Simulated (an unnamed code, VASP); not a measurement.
# Cross-check of LaS between VASP and the unnamed code, part 2 of 2

Aim: how closely do two programs agree when they are given the same cell, functional and k mesh?

VASP 6.6.1 and the unnamed code.

So far: Set-up; the unnamed code: zone-centre phonons, PBEsol.

## (3) VASP: zone-centre phonons, PBEsol

Level of this step: PBEsol; plane waves and PAW (La, S) (VASP).

The same cell, functional, mesh and smearing now go to VASP, with its own data sets and cutoff.

Lines of VASP's logs that name or quote its potential files are left out.

INCAR reads:

```
SYSTEM = LaS
PREC = Accurate
ENCUT = 450
EDIFF = 1E-08
NELM = 100
ISMEAR = 1
SIGMA = 0.15
LREAL = .FALSE.
ALGO = Normal
GGA = PS
NBANDS = 14
LORBIT = 11
LWAVE = .FALSE.
LCHARG = .FALSE.
KPAR = 2
IBRION = 8
ISIF = 2
```

POSCAR reads:

```
LaS
1.0
    0.0000000000      2.9015519178      2.9015519178
    2.9015519178      0.0000000000      2.9015519178
    2.9015519178      2.9015519178      0.0000000000
La S
1 1
Direct
    0.0000000000      0.0000000000      0.0000000000
    0.5000000000      0.5000000000      0.5000000000
```

KPOINTS reads:

```
Automatic mesh
0
Gamma
10 10 10
0 0 0
```

Potentials, in the order of the species: La and S (PBE family, release 64).

Started as:

```
$ mpirun -np 2 vasp_std
```

Numbers of over 12 decimals in the logs are rounded to 6 here.

The program printed:

```text
[banner, memory and clock lines left out]
running    2 mpi-ranks, on    1 nodes
 distrk:  each k-point on    1 cores,    2 groups
 distr:  one band on    1 cores,    1 groups

 POSCAR found type information on POSCAR LaS
 POSCAR found :  2 types and       2 ions
|                                                                             |
|               ----> ADVICE to this user running VASP <----                  |
|                                                                             |
|     You enforced a specific xc type in the INCAR file but a different       |
|     [... a line on the potential file left out ...]
|     I HOPE YOU KNOW WHAT YOU ARE DOING!                                     |
|                                                                             |

 LDA part: xc-table for (Slater+PW92), standard interpolation
 POSCAR, INCAR and KPOINTS ok, starting setup
 FFT: planning ... GRIDC
 FFT: planning ... GRID_SOFT
 FFT: planning ... GRID
 WAVECAR not read
 entering main loop
       N       E                     dE             d eps       ncg     rms          rms(c)
DAV:   1     0.135873134579E+03    0.13587E+03   -0.55549E+03  1324   0.141E+03
DAV:   2     0.872805043851E+00   -0.13500E+03   -0.12842E+03  1724   0.227E+02
DAV:   3    -0.136196289096E+02   -0.14492E+02   -0.13947E+02  2008   0.103E+02
DAV:   4    -0.143129928077E+02   -0.69336E+00   -0.65875E+00  2272   0.197E+01
DAV:   5    -0.143605555007E+02   -0.47563E-01   -0.47433E-01  2156   0.430E+00    0.483E+00
DAV:   6    -0.142142371521E+02    0.14632E+00   -0.40045E-01  2042   0.309E+00    0.326E+00
DAV:   7    -0.141958753243E+02    0.18362E-01   -0.96478E-02  2308   0.223E+00    0.135E+00
DAV:   8    -0.141962080799E+02   -0.33276E-03   -0.23364E-02  2162   0.136E+00    0.232E-01
DAV:   9    -0.141963419577E+02   -0.13388E-03   -0.54088E-03  2462   0.679E-01    0.114E-01
DAV:  10    -0.141966433157E+02   -0.30136E-03   -0.11485E-03  1858   0.275E-01    0.431E-02
DAV:  11    -0.141967151793E+02   -0.71864E-04   -0.77910E-04  2600   0.229E-01    0.400E-02
DAV:  12    -0.141967431610E+02   -0.27982E-04   -0.81241E-05  2042   0.747E-02    0.237E-02
DAV:  13    -0.141967563209E+02   -0.13160E-04   -0.35932E-05  2164   0.381E-02    0.159E-02
DAV:  14    -0.141967592191E+02   -0.28982E-05   -0.35933E-05  1976   0.522E-02    0.709E-03
DAV:  15    -0.141967594836E+02   -0.26448E-06   -0.30353E-06  2336   0.160E-02    0.814E-03
DAV:  16    -0.141967594802E+02    0.33840E-08   -0.18749E-07  2182   0.288E-03    0.560E-03
DAV:  17    -0.141967593880E+02    0.92193E-07   -0.22874E-07  1942   0.334E-03    0.512E-04
DAV:  18    -0.141967593920E+02   -0.40066E-08   -0.18356E-08  1782   0.119E-03
   1 F= -.14196759E+02 E0= -.14197325E+02  d E =0.169667E-02
 Linear response reoptimize wavefunctions to high precision
DAV:   1    -0.141967593920E+02    0.28422E-10   -0.49861E-09  2070   0.475E-04
DAV:   2    -0.141967593920E+02   -0.34561E-10   -0.30384E-10  1366   0.185E-04
 Linear response DOF=           2
 Linear response progress:
  Degree of freedom:   1/  2
       N       E                     dE             d eps       ncg     rms          rms(c)
RMM:   1    -0.261335145782E+00   -0.26134E+00   -0.55940E-01  4865   0.257E+01
RMM:   2    -0.253546337775E+00    0.77888E-02   -0.85431E-02  4777   0.302E+00    0.102E-01
RMM:   3    -0.255457699660E+00   -0.19114E-02   -0.30098E-02  6188   0.123E+00    0.643E-02
RMM:   4    -0.256775419334E+00   -0.13177E-02   -0.87652E-03  7040   0.505E-01    0.621E-02
RMM:   5    -0.258019466548E+00   -0.12440E-02   -0.19127E-03  6495   0.288E-01    0.216E-02
RMM:   6    -0.258251960362E+00   -0.23249E-03   -0.98283E-04  7441   0.143E-01    0.192E-02
RMM:   7    -0.258446539538E+00   -0.19458E-03   -0.38966E-04  7143   0.940E-02    0.111E-02
RMM:   8    -0.258691874856E+00   -0.24534E-03   -0.12202E-04  6760   0.704E-02    0.537E-03
RMM:   9    -0.258773100638E+00   -0.81226E-04   -0.76541E-05  7505   0.398E-02    0.398E-03
RMM:  10    -0.258760173509E+00    0.12927E-04   -0.33530E-05  6887   0.265E-02    0.212E-03
RMM:  11    -0.258793874146E+00   -0.33701E-04   -0.14793E-05  7340   0.163E-02    0.571E-04
RMM:  12    -0.258798900236E+00   -0.50261E-05   -0.11582E-05  7217   0.110E-02    0.326E-04
RMM:  13    -0.258795838977E+00    0.30613E-05   -0.10733E-05  7128   0.788E-03    0.658E-04
RMM:  14    -0.258799109679E+00   -0.32707E-05   -0.86940E-06  7178   0.601E-03    0.613E-04
[...]
RMM:  26    -0.258814903060E+00    0.95927E-07   -0.34096E-07  7322   0.262E-03    0.132E-05
RMM:  27    -0.258815032742E+00   -0.12968E-06   -0.29092E-07  7193   0.260E-03    0.905E-06
RMM:  28    -0.258815114295E+00   -0.81553E-07   -0.20815E-07  7225   0.259E-03    0.749E-06
RMM:  29    -0.258815296939E+00   -0.18264E-06   -0.19122E-07  7184   0.257E-03    0.215E-06
RMM:  30    -0.258815288241E+00    0.86978E-08   -0.17059E-07  7359   0.257E-03    0.130E-06
RMM:  31    -0.258815295944E+00   -0.77031E-08   -0.12843E-07  7289   0.255E-03    0.267E-06
RMM:  32    -0.258815325973E+00   -0.30029E-07   -0.10196E-07  7323   0.255E-03    0.210E-06
RMM:  33    -0.258815333752E+00   -0.77796E-08   -0.75020E-08  7301   0.254E-03    0.267E-06
 first order change of Fermi-energy  -0.16853E-03
 force on displaced ion       1 direction 1 :  -6.940   0.000   0.000
 Linear response progress:
  Degree of freedom:   2/  2
       N       E                     dE             d eps       ncg     rms          rms(c)
RMM:   1    -0.118271341812E+00   -0.11827E+00   -0.85931E-02  7184   0.192E+00
RMM:   2    -0.106730572860E+00    0.11541E-01   -0.82834E-03  4898   0.860E-01    0.988E-02
RMM:   3    -0.107637206941E+00   -0.90663E-03   -0.19914E-03  6192   0.241E-01    0.400E-02
RMM:   4    -0.108264382977E+00   -0.62718E-03   -0.58705E-04  6142   0.131E-01    0.137E-02
RMM:   5    -0.108305794798E+00   -0.41412E-04   -0.15160E-04  6947   0.483E-02    0.139E-02
RMM:   6    -0.108313319834E+00   -0.75250E-05   -0.42860E-05  6702   0.291E-02    0.267E-03
RMM:   7    -0.108336869387E+00   -0.23550E-04   -0.13030E-05  6888   0.155E-02    0.108E-03
RMM:   8    -0.108345387900E+00   -0.85185E-05   -0.34472E-06  6951   0.933E-03    0.757E-04
RMM:   9    -0.108340326891E+00    0.50610E-05   -0.38867E-06  6960   0.566E-03    0.274E-04
RMM:  10    -0.108342052178E+00   -0.17253E-05   -0.25945E-06  7089   0.392E-03    0.165E-04
RMM:  11    -0.108342353056E+00   -0.30088E-06   -0.47088E-06  6968   0.295E-03    0.166E-04
RMM:  12    -0.108342563168E+00   -0.21011E-06   -0.30679E-06  6943   0.243E-03    0.721E-05
RMM:  13    -0.108342684411E+00   -0.12124E-06   -0.35772E-06  6921   0.209E-03    0.362E-05
RMM:  14    -0.108342751875E+00   -0.67464E-07   -0.29667E-06  6940   0.192E-03    0.170E-05
RMM:  15    -0.108342760469E+00   -0.85943E-08   -0.19324E-06  6935   0.180E-03    0.140E-05
RMM:  16    -0.108342789709E+00   -0.29241E-07   -0.16356E-06  6931   0.174E-03    0.364E-06
RMM:  17    -0.108342791503E+00   -0.17933E-08   -0.11059E-06  6912   0.168E-03    0.565E-06
RMM:  18    -0.108342787464E+00    0.40388E-08   -0.10356E-06  6922   0.166E-03    0.992E-06
RMM:  19    -0.108342800565E+00   -0.13101E-07   -0.87274E-07  6934   0.163E-03    0.104E-05
RMM:  20    -0.108342810447E+00   -0.98829E-08   -0.71495E-07  6977   0.162E-03    0.947E-06
RMM:  21    -0.108342816799E+00   -0.63515E-08   -0.67842E-07  6972   0.161E-03    0.895E-06
 first order change of Fermi-energy  -0.79152E-05
 force on displaced ion       2 direction 1 :  -6.904   0.000   0.000
 Linear response finished
```

OUTCAR, selected parts (step 3):

```text
ion  position               nearest neighbor table
   1  0.000  0.000  0.000-   2 2.90   2 2.90   2 2.90   2 2.90   2 2.90   2 2.90
   2  0.500  0.500  0.500-   1 2.90   1 2.90   1 2.90   1 2.90   1 2.90   1 2.90

  LATTYP: Found a face centered cubic cell.
 ALAT       =     5.8031038356

 Subroutine GETGRP returns: Found 48 space group operations
 (whereof 48 operations were pure point group operations)

The static configuration has the point symmetry O_h .

 Found     47 irreducible k-points:

   k-points           NKPTS =     47   k-points in BZ     NKDIM =     47   number of bands    NBANDS=     14

   dimension x,y,z NGX =    28 NGY =   28 NGZ =   28
   dimension x,y,z NGXF=    56 NGYF=   56 NGZF=   56

   ENCUT  =  450.0 eV  33.07 Ry    5.75 a.u.   7.10  7.10  7.10*2*pi/ulx,y,z

   NELECT =      17.0000    total number of electrons

 k-points in reciprocal lattice and weights: Automatic mesh
   0.00000000  0.00000000  0.00000000       0.001
   0.10000000  0.00000000  0.00000000       0.008
   0.20000000  0.00000000  0.00000000       0.008
   0.30000000  0.00000000  0.00000000       0.008
   0.40000000  0.00000000  0.00000000       0.008
   0.50000000  0.00000000  0.00000000       0.004
   0.10000000  0.10000000  0.00000000       0.006
   0.20000000  0.10000000  0.00000000       0.024
   0.30000000  0.10000000  0.00000000       0.024
[...]
-0.30000000  0.40000000  0.20000000       0.024
  -0.30000000  0.50000000  0.20000000       0.012

 average (electrostatic) potential at core
       1 -95.0738       2 -83.3877

  Total       -0.0021220     -0.0021220     -0.0021220      0.0000000      0.0000000      0.0000000
  in kB       -0.0695874     -0.0695874     -0.0695874      0.0000000      0.0000000      0.0000000
  external PRESSURE =      -0.0695874 kB  Pullay stress =       0.0000000 kB

  energy-cutoff  :      450.00
  volume of cell :       48.86
      direct lattice vectors                 reciprocal lattice vectors
     0.000000000  2.901551918  2.901551918    -0.172321576  0.172321576  0.172321576
     2.901551918  0.000000000  2.901551918     0.172321576 -0.172321576  0.172321576
     2.901551918  2.901551918  0.000000000     0.172321576  0.172321576 -0.172321576

 POSITION                                       TOTAL-FORCE (eV/Angst)
 -----------------------------------------------------------------------------------
      0.00000      0.00000      0.00000         0.000000      0.000000     -0.000000
      2.90155      2.90155      2.90155        -0.000000     -0.000000      0.000000
 -----------------------------------------------------------------------------------
    total drift:                                0.000000      0.000000      0.000000

 Eigenvectors and eigenvalues of the dynamical matrix
 ----------------------------------------------------

   1 f  =    8.052053 THz    50.592544 2PiTHz  268.587591 cm-1    33.300602 meV
             X         Y         Z           dx          dy          dz
      0.000000  0.000000  0.000000     0.000000   -0.432803    0.031935
      2.901552  2.901552  2.901552    -0.000000    0.898480   -0.066296

   2 f  =    8.052053 THz    50.592544 2PiTHz  268.587591 cm-1    33.300602 meV
             X         Y         Z           dx          dy          dz
      0.000000  0.000000  0.000000     0.433980    0.000041    0.000551
      2.901552  2.901552  2.901552    -0.900922   -0.000084   -0.001144

   3 f  =    8.052053 THz    50.592544 2PiTHz  268.587591 cm-1    33.300602 meV
             X         Y         Z           dx          dy          dz
      0.000000  0.000000  0.000000     0.000553   -0.031935   -0.432803
      2.901552  2.901552  2.901552    -0.001147    0.066296    0.898479

   4 f/i=    0.008048 THz     0.050565 2PiTHz    0.268443 cm-1     0.033283 meV
             X         Y         Z           dx          dy          dz
      0.000000  0.000000  0.000000    -0.631084   -0.639289    0.068584
      2.901552  2.901552  2.901552    -0.303997   -0.307950    0.033037

   5 f/i=    0.008048 THz     0.050565 2PiTHz    0.268443 cm-1     0.033283 meV
             X         Y         Z           dx          dy          dz
      0.000000  0.000000  0.000000     0.592813   -0.541337    0.408887
      2.901552  2.901552  2.901552     0.285562   -0.260766    0.196964

   6 f/i=    0.008048 THz     0.050565 2PiTHz    0.268443 cm-1     0.033283 meV
             X         Y         Z           dx          dy          dz
      0.000000  0.000000  0.000000    -0.248934    0.331549    0.799855
      2.901552  2.901552  2.901552    -0.119913    0.159709    0.385295

 ELASTIC MODULI CONTR FROM IONIC RELAXATION (kBar)
 Direction    XX          YY          ZZ          XY          YZ          ZX
 --------------------------------------------------------------------------------
 XX           0.0000      0.0000      0.0000      0.0000      0.0000      0.0000
 YY           0.0000      0.0000      0.0000      0.0000      0.0000      0.0000
 ZZ           0.0000      0.0000      0.0000      0.0000      0.0000      0.0000
 XY           0.0000      0.0000      0.0000      0.0000      0.0000      0.0000
 YZ           0.0000      0.0000      0.0000      0.0000      0.0000      0.0000
 ZX           0.0000      0.0000      0.0000      0.0000      0.0000      0.0000
 --------------------------------------------------------------------------------
```

This run has no spin polarisation. Its electron count is odd, so without a moment it is a metal by construction. The PAW data sets were made with PBE, which is usual practice but a small mismatch for other functionals.

## (4) Comparison

Known differences besides the PAW data sets themselves: the cutoff is 420 eV in the unnamed code and 450 eV in VASP; the unnamed code makes its cores anew for this functional, VASP keeps those of its PBE data sets; VASP leaves aspherical gradient terms in its spheres out (LASPH is not set), the unnamed code keeps them. Total energies have different zeros and are not compared.

The two programs side by side:

| quantity | unnamed code | VASP | difference |
| --- | --- | --- | --- |
| mode 4 to 6 (cm⁻¹) | 268.6 | 268.6 | +0.00 % |

## (5) VASP: zone-centre phonons, PBE

Second derivatives magnify differences that forces hide, and they need a tight electronic threshold. The cell compared in this pair holds 50.76 Å³, against 48.86 Å³ for the pair before.

INCAR, as its differences from that of step 3:

```diff
@@ -9,3 +9,3 @@
 ALGO = Normal
-GGA = PS
+GGA = PE
 NBANDS = 14
```

POSCAR reads:

```
LaS
1.0
    0.0000000000      2.9387241936      2.9387241936
    2.9387241936      0.0000000000      2.9387241936
    2.9387241936      2.9387241936      0.0000000000
La S
1 1
Direct
    0.0000000000      0.0000000000      0.0000000000
    0.5000000000      0.5000000000      0.5000000000
```

KPOINTS is that of step 3.

Started as:

```
$ mpirun -np 2 vasp_std
```

The program printed:

```text
[banner, memory and clock lines left out]
running    2 mpi-ranks, on    1 nodes
[...]
LDA part: xc-table for (Slater+PW92), standard interpolation
 POSCAR, INCAR and KPOINTS ok, starting setup
[...]
entering main loop
       N       E                     dE             d eps       ncg     rms          rms(c)
DAV:   1     0.144860004877E+03    0.14486E+03   -0.55052E+03  1316   0.138E+03
DAV:   2     0.404560535528E+01   -0.14081E+03   -0.13329E+03  1740   0.226E+02
DAV:   3    -0.124613205092E+02   -0.16507E+02   -0.15993E+02  1954   0.111E+02
DAV:   4    -0.134696717729E+02   -0.10084E+01   -0.80092E+00  2408   0.204E+01
[...]
DAV:  15    -0.133443813422E+02   -0.14386E-07   -0.11453E-08  1546   0.951E-04    0.814E-04
DAV:  16    -0.133443813585E+02   -0.16280E-07   -0.14246E-08  1446   0.165E-03    0.152E-04
DAV:  17    -0.133443813529E+02    0.55882E-08   -0.51537E-09  1354   0.674E-04
   1 F= -.13344381E+02 E0= -.13344810E+02  d E =0.128675E-02
 Linear response reoptimize wavefunctions to high precision
[...]
RMM:  35    -0.259562403233E+00    0.12096E-08   -0.12682E-07  7260   0.206E-03    0.802E-07
RMM:  36    -0.259562415654E+00   -0.12421E-07   -0.10454E-07  7378   0.205E-03    0.777E-07
RMM:  37    -0.259562416954E+00   -0.13003E-08   -0.96351E-08  7207   0.205E-03    0.114E-06
 first order change of Fermi-energy  -0.18870E-03
 force on displaced ion       1 direction 1 :  -6.006   0.000   0.000
 Linear response progress:
  Degree of freedom:   2/  2
       N       E                     dE             d eps       ncg     rms          rms(c)
RMM:   1    -0.118826413195E+00   -0.11883E+00   -0.80563E-02  7142   0.187E+00
RMM:   2    -0.107423116840E+00    0.11403E-01   -0.86026E-03  4975   0.850E-01    0.989E-02
RMM:   3    -0.108409972719E+00   -0.98686E-03   -0.21513E-03  6153   0.241E-01    0.408E-02
RMM:   4    -0.109147910830E+00   -0.73794E-03   -0.64555E-04  6170   0.135E-01    0.146E-02
[...]
RMM:  25    -0.109249454755E+00   -0.54148E-09   -0.21988E-07  6707   0.110E-03    0.210E-06
RMM:  26    -0.109249455394E+00   -0.63903E-09   -0.21113E-07  6673   0.110E-03    0.211E-06
RMM:  27    -0.109249455314E+00    0.80875E-10   -0.22987E-07  6687   0.110E-03    0.226E-06
 first order change of Fermi-energy   0.17948E-04
 force on displaced ion       2 direction 1 :  -6.122   0.000   0.000
 Linear response finished
```

Hardware: 2 MPI ranks of AMD EPYC 7R43 (Zen 3), shared host.

OUTCAR, selected parts (step 5):

```text
  Total        0.0005057      0.0005057      0.0005057      0.0000000     -0.0000000      0.0000000
  in kB        0.0159623      0.0159623      0.0159623      0.0000000     -0.0000000      0.0000000
  external PRESSURE =       0.0159623 kB  Pullay stress =       0.0000000 kB

 POSITION                                       TOTAL-FORCE (eV/Angst)
 -----------------------------------------------------------------------------------
      0.00000      0.00000      0.00000        -0.000000     -0.000000     -0.000000
      2.93872      2.93872      2.93872         0.000000      0.000000      0.000000
 -----------------------------------------------------------------------------------
    total drift:                               -0.000000      0.000000      0.000000

[... 1 part as in an earlier step ...]

[... 1 further part left out ...]
```

## (6) the unnamed code: zone-centre phonons, PBE

The same cell, functional, mesh and smearing now go to the unnamed code, which takes its cutoff from its data sets.

input.yaml reads:

```yaml
crystal:
  lattice:
    - [0.0, 2.9387241936, 2.9387241936]
    - [2.9387241936, 0.0, 2.9387241936]
    - [2.9387241936, 2.9387241936, 0.0]
  atoms:
    - { symbol: La, position: [0.0, 0.0, 0.0] }
    - { symbol: S, position: [0.5, 0.5, 0.5] }
hamiltonian:
  xc: pbe
  pseudopotentials: { kind: paw }
kpoints:
  mp_grid: { grid: [10, 10, 10] }
scf:
  occupations: { method: methfessel_paxton, width: 0.15 }
phonons:
  method: dfpt
  qpoints: [[0, 0, 0]]
```

Started as:

```
$ dft run input.yaml --threads 4 --pin off --max-ram 9216MiB --backend cpu --events-out ev --progress --plain --runs-dir out
```

The program printed:

```text
[...]
Crystal: 2 atoms, lattice volume = 50.758 Å³
Basis set: ecut = 420 eV, 965 PW (Γ), exchange–correlation on 60×60×60 points (8 copies of the dense FFT grid, shifted against one another)
Bands: 13, of which v1, the nominal top of the filled ones, is band 9 counted from 1 (8 counted from 0)
Symmetry: 48 space group operations
k-points: 102 of 1000 (irreducible under 8 space group operations, time reversal used)
[...]
k-point 2: bands = [... 5 lower, 7.2707, 7.6921, 7.6921, 11.7640, 12.3036, 12.3036, 13.2137, 13.2137]
  k-point 101: bands = [... 5 lower, 7.0065, 7.8173, 7.8654, 11.4365, 12.5668, 13.2495, 13.2866, 13.3245]
[...]
ASR residual: 4.574e-5 → 0.000e0 eV/Å²; symmetrization residual: 6.716e-7 eV/Å²
  ASR residual per site (eV/Å²): 4.57e-5 4.32e-6
  Γ frequencies (cm⁻¹): 0.00 0.00 0.00 253.37 253.37 253.37
[...]
--- Phonons (arbitrary-q DFPT): 1 explicit q-point ---
[...]
[key lines of the parts left out:]
SCF converged after 8 iterations
Free energy (F): -7156.497305 eV
Fermi energy:    11.628199 eV
```

The job ended after 4.5 s (4 threads of Intel Xeon Platinum 8375C at 2.90GHz (Ice Lake), shared host; peak memory 0.64 GiB; 15 s of CPU time).

## (7) Side by side

Compared:

| quantity | unnamed code | VASP | difference |
| --- | --- | --- | --- |
| mode 4 to 6 (cm⁻¹) | 253.4 | 252.3 | +0.41 % |

## (8) Summary of results

```json
{
  "difference in mode 4 to 6 (zone-centre phonons, PBEsol)": "0.0046 %",
  "difference in mode 4 to 6 (zone-centre phonons, PBE)": "0.41 %"
}
```

What this shows: The difference in mode 4 to 6 is 0.41 % (zone-centre phonons, PBE), within the 3 % picked in this series as the mark of a large difference. Differences of this kind measure data sets and numerical settings, not the functional's error against experiment.

[Lines on the potential files, build, host, timing and source positions are cut from VASP's logs without a mark.]

[Logs are printed without paths, hosts, clocks, repeated set-up lines and the standing remarks that a program may print on its own settings, such as how far it seeks lower states.]

[Hosts, paths, dates, database ids (printed as entryN), source tags and the programs' standing remarks are cut or masked in the printed files.]
